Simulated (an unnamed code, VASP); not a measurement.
# PIr2 in two plane-wave programs

One calculation is typed for both programs; each brings its own data sets and cutoff. How far apart do they land? The cell comes out of the VASP series on this material, whose earlier steps may have relaxed, scaled or displaced it; both programs get it as it stands.

Main program and level: unnamed code; plane waves, with VASP 6.6.1 beside it; relaxation of cell and atoms at PBEsol, spin-orbit coupling.

### Step 1. The structure

Symmetry: Fm-3m, No. 225, cubic system. Conventional cell: a = 5.542 Å, b = 5.542 Å, c = 5.542 Å, α = 90.00°, β = 90.00°, γ = 90.00°. Nearest to Ir lie 4 P at 2.40 Å. Nearest to P lie 8 Ir at 2.40 Å. Farther neighbours are not listed.

Coordinates:

```cif
data_structure
_symmetry_space_group_name_H-M 'P 1'
_symmetry_Int_Tables_number 1
_cell_length_a 3.9187
_cell_length_b 3.9187
_cell_length_c 3.9187
_cell_angle_alpha 60.000
_cell_angle_beta 60.000
_cell_angle_gamma 60.000
_cell_volume 42.55
loop_
_atom_site_label
_atom_site_type_symbol
_atom_site_fract_x
_atom_site_fract_y
_atom_site_fract_z
_atom_site_occupancy
Ir1 Ir 0.75000 0.75000 0.75000 1
Ir2 Ir 0.25000 0.25000 0.25000 1
P3 P 0.00000 0.00000 0.00000 1
```

### Step 2. VASP: relaxation of cell and atoms, PBEsol, spin-orbit coupling

The relaxed volume is the usual yardstick between codes: its relative difference is about their pressure difference at one cell divided by the bulk modulus.

Lines of VASP's logs that name or quote its potential files are left out.

File INCAR:

```
SYSTEM = PIr2
PREC = Accurate
ENCUT = 450
EDIFF = 1E-06
NELM = 100
ISMEAR = 1
SIGMA = 0.15
LREAL = .FALSE.
ALGO = Normal
GGA = PS
LNONCOLLINEAR = .TRUE.
MAGMOM = 0 0 0 0 0 0 0 0 0
NBANDS = 34
GGA_COMPAT = .FALSE.
LASPH = .TRUE.
LSORBIT = .TRUE.
LMAXMIX = 4
LORBIT = 11
LWAVE = .FALSE.
LCHARG = .FALSE.
KPAR = 4
IBRION = 2
NSW = 50
ISIF = 3
EDIFFG = -0.006
```

File POSCAR:

```
PIr2
1.0
    0.0000000000      2.7709687092      2.7709687092
    2.7709687092      0.0000000000      2.7709687092
    2.7709687092      2.7709687092      0.0000000000
Ir P
2 1
Direct
    0.7500000000      0.7500000000      0.7500000000
    0.2500000000      0.2500000000      0.2500000000
    0.0000000000      0.0000000000      0.0000000000
```

File KPOINTS:

```
Automatic mesh
0
Gamma
10 10 10
0 0 0
```

The projector-augmented-wave data sets are Ir and P (PBE family, release 64).

The run is started by

```
$ mpirun -np 4 vasp_ncl
```

Numbers of over 12 decimals in the logs are rounded to 6 here.

Log:

```text
[banner, memory and clock lines left out]
running    4 mpi-ranks, on    1 nodes
 distrk:  each k-point on    1 cores,    4 groups
 distr:  one band on    1 cores,    1 groups

 POSCAR found type information on POSCAR IrP
 POSCAR found :  2 types and       3 ions
|                                                                             |
|               ----> ADVICE to this user running VASP <----                  |
|                                                                             |
|     You enforced a specific xc type in the INCAR file but a different       |
|     [... a line on the potential file left out ...]
|     I HOPE YOU KNOW WHAT YOU ARE DOING!                                     |
|                                                                             |

 LDA part: xc-table for (Slater+PW92), standard interpolation
 POSCAR, INCAR and KPOINTS ok, starting setup
 FFT: planning ... GRIDC
 FFT: planning ... GRID_SOFT
 FFT: planning ... GRID
 WAVECAR not read
 entering main loop
       N       E                     dE             d eps       ncg     rms          rms(c)
DAV:   1     0.199720165193E+03    0.19972E+03   -0.91331E+03  3196   0.116E+03
DAV:   2    -0.159273182217E+02   -0.21565E+03   -0.19985E+03  3200   0.368E+02
DAV:   3    -0.280779042882E+02   -0.12151E+02   -0.11490E+02  3992   0.920E+01
DAV:   4    -0.285238881426E+02   -0.44598E+00   -0.44239E+00  4008   0.173E+01
DAV:   5    -0.285409639522E+02   -0.17076E-01   -0.17046E-01  4156   0.316E+00    0.277E+01
DAV:   6    -0.275128922911E+02    0.10281E+01   -0.27633E+00  4572   0.196E+01    0.123E+01
DAV:   7    -0.274168965886E+02    0.95996E-01   -0.12332E-01  3904   0.317E+00    0.715E+00
DAV:   8    -0.273915128790E+02    0.25384E-01   -0.15892E-02  3752   0.766E-01    0.271E+00
DAV:   9    -0.273857102344E+02    0.58026E-02   -0.40241E-03  4014   0.467E-01    0.470E-01
DAV:  10    -0.273856286148E+02    0.81620E-04   -0.96024E-04  3546   0.205E-01    0.153E-01
DAV:  11    -0.273855748052E+02    0.53810E-04   -0.14665E-04  3958   0.165E-01    0.318E-02
DAV:  12    -0.273855714333E+02    0.33719E-05   -0.25296E-05  3840   0.373E-02    0.146E-02
DAV:  13    -0.273855714058E+02    0.27479E-07   -0.64093E-07  2944   0.726E-03
   1 F= -.27385571E+02 E0= -.27386186E+02  d E =-.273856E+02  mag=    -0.0000     0.0000    -0.0000
 curvature:   0.00 expect dE= 0.000E+00 dE for cont linesearch  0.000E+00
 trial: gam= 0.00000 g(F)=  0.636E-51 g(S)=  0.205E-06 ort = 0.000E+00 (trialstep = 0.100E+01)
 search vector abs. value=  0.205E-06
 reached required accuracy - stopping structural energy minimisation
```

Hardware: 4 MPI ranks of Intel Xeon Platinum 8559C (Emerald Rapids), shared host.

OUTCAR, selected parts (step 2):

```text
ion  position               nearest neighbor table
   1  0.750  0.750  0.750-   3 2.40   3 2.40   3 2.40   3 2.40   2 2.77   2 2.77   2 2.77   2 2.77
                             2 2.77   2 2.77
   2  0.250  0.250  0.250-   3 2.40   3 2.40   3 2.40   3 2.40   1 2.77   1 2.77   1 2.77   1 2.77
                             1 2.77   1 2.77
   3  0.000  0.000  0.000-   1 2.40   1 2.40   1 2.40   1 2.40   2 2.40   2 2.40   2 2.40   2 2.40

  LATTYP: Found a face centered cubic cell.
 ALAT       =     5.5419374184

 Subroutine GETGRP returns: Found 48 space group operations
 (whereof 48 operations were pure point group operations)

The static configuration has the point symmetry O_h .

 Found     47 irreducible k-points:

   k-points           NKPTS =     47   k-points in BZ     NKDIM =     47   number of bands    NBANDS=     34

   dimension x,y,z NGX =    28 NGY =   28 NGZ =   28
   dimension x,y,z NGXF=    56 NGYF=   56 NGZF=   56

   ENCUT  =  450.0 eV  33.07 Ry    5.75 a.u.   6.78  6.78  6.78*2*pi/ulx,y,z

   NELECT =      23.0000    total number of electrons

 k-points in reciprocal lattice and weights: Automatic mesh
   0.00000000  0.00000000  0.00000000       0.001
   0.10000000  0.00000000  0.00000000       0.008
   0.20000000  0.00000000  0.00000000       0.008
   0.30000000  0.00000000  0.00000000       0.008
   0.40000000  0.00000000  0.00000000       0.008
   0.50000000  0.00000000  0.00000000       0.004
   0.10000000  0.10000000  0.00000000       0.006
   0.20000000  0.10000000  0.00000000       0.024
   0.30000000  0.10000000  0.00000000       0.024
[...]
-0.30000000  0.40000000  0.20000000       0.024
  -0.30000000  0.50000000  0.20000000       0.012

 average (electrostatic) potential at core
       1 -48.4397       2 -48.4397       3 -80.1532

 E-fermi :   9.7628

 k-point     1 :       0.0000    0.0000    0.0000
  band No.  band energies     occupation
    ...
     14       9.0014      1.00000
     15       9.0014      1.00000
     16       9.0014      1.00000
     17       9.6903      0.86106
     18       9.6903      0.86106
     19      10.1938     -0.00019
     20      10.1938     -0.00019
     21      11.2990     -0.00000
     22      11.2990     -0.00000
     23      11.2990     -0.00000
    ...

 k-point     2 :       0.1000    0.0000    0.0000
  band No.  band energies     occupation
    ...
     14       8.7679      1.00000
     15       8.8628      1.00000
     16       8.8628      1.00000
     17       9.3733      1.00074
     18       9.3733      1.00074
     19      10.4758     -0.00000
     20      10.4758     -0.00000
     21      10.7540     -0.00000
     22      10.7540     -0.00000
     23      10.8824     -0.00000
    ...

 k-point     3 :       0.2000    0.0000    0.0000
  band No.  band energies     occupation
    ...
     16       8.4625      1.00000
     17       8.5621      1.00000
     18       8.5621      1.00000
     19       9.7626      0.50123
     20       9.7626      0.50123
     21       9.9521     -0.03526
     22       9.9521     -0.03526
     23      11.2171     -0.00000
     24      11.2171     -0.00000
     25      11.4863     -0.00000
    ...

  Total       -0.0020626     -0.0020626     -0.0020626      0.0000000      0.0000000      0.0000000
  in kB       -0.0776625     -0.0776625     -0.0776625      0.0000000      0.0000000      0.0000000
  external PRESSURE =      -0.0776625 kB  Pullay stress =       0.0000000 kB

  energy-cutoff  :      450.00
  volume of cell :       42.55
      direct lattice vectors                 reciprocal lattice vectors
     0.000000000  2.770968709  2.770968709    -0.180442312  0.180442312  0.180442312
     2.770968709  0.000000000  2.770968709     0.180442312 -0.180442312  0.180442312
     2.770968709  2.770968709  0.000000000     0.180442312  0.180442312 -0.180442312

 POSITION                                       TOTAL-FORCE (eV/Angst)
 -----------------------------------------------------------------------------------
      4.15645      4.15645      4.15645         0.000000      0.000000      0.000000
      1.38548      1.38548      1.38548        -0.000000     -0.000000     -0.000000
      0.00000      0.00000      0.00000        -0.000000     -0.000000     -0.000000
 -----------------------------------------------------------------------------------
    total drift:                                0.000000      0.000000     -0.000000

  FREE ENERGIE OF THE ION-ELECTRON SYSTEM (eV)
  ---------------------------------------------------
  free  energy   TOTEN  =       -27.3855714058 eV

  energy  without entropy=      -27.3874145013  energy(sigma->0) =      -27.38618577

 reached required accuracy - stopping structural energy minimisation

 Spin-Orbit-Coupling matrix elements
 Ion:    1  E_soc:     -0.6837935
 Ion:    2  E_soc:     -0.6837935
 Ion:    3  E_soc:     -0.0021079

 total charge
# of ion       s       p       d       tot
------------------------------------------
    1        0.631   0.714   7.253   8.599
    2        0.631   0.714   7.253   8.599
    3        0.946   1.393   0.000   2.339
--------------------------------------------------
tot          2.209   2.821  14.507  19.537

 magnetization (x)
# of ion       s       p       d       tot
------------------------------------------
    1        0.000   0.000   0.000   0.000
    2       -0.000  -0.000   0.000   0.000
    3       -0.000  -0.000   0.000  -0.000
--------------------------------------------------
tot         -0.000   0.000   0.000   0.000

 magnetization (y)
# of ion       s       p       d       tot
------------------------------------------
    1        0.000   0.000   0.000   0.000
    2        0.000   0.000   0.000   0.000
    3       -0.000  -0.000   0.000  -0.000
--------------------------------------------------
tot          0.000   0.000   0.000   0.000

 magnetization (z)
# of ion       s       p       d       tot
------------------------------------------
    1       -0.000   0.000   0.000   0.000
    2       -0.000   0.000   0.000   0.000
    3       -0.000  -0.000   0.000  -0.000
--------------------------------------------------
tot         -0.000   0.000   0.000   0.000

[... 3 further parts left out ...]
```

CONTCAR:

```
PIr2
   1.00000000000000
     0.0000000000000000    2.7709687091999999    2.7709687091999999
     2.7709687091999999    0.0000000000000000    2.7709687091999999
     2.7709687091999999    2.7709687091999999    0.0000000000000000
  Ir              P
     2     1
Direct
     0.7500000000000000    0.7500000000000000    0.7500000000000000
     0.2500000000000000    0.2500000000000000    0.2500000000000000
     0.0000000000000000    0.0000000000000000    0.0000000000000000
```

The run keeps the 48 symmetry operations of its start, so it cannot find a distortion of lower symmetry.

[end of part 1 of 2]

[Lines on the potential files, build, host, timing and source positions are cut from VASP's logs without a mark.]

[Logs are printed without paths, hosts, clocks, repeated set-up lines and the standing remarks that a program may print on its own settings, such as how far it seeks lower states.]

[Hosts, paths, dates, database ids (printed as entryN), source tags and the programs' standing remarks are cut or masked in the printed files.]
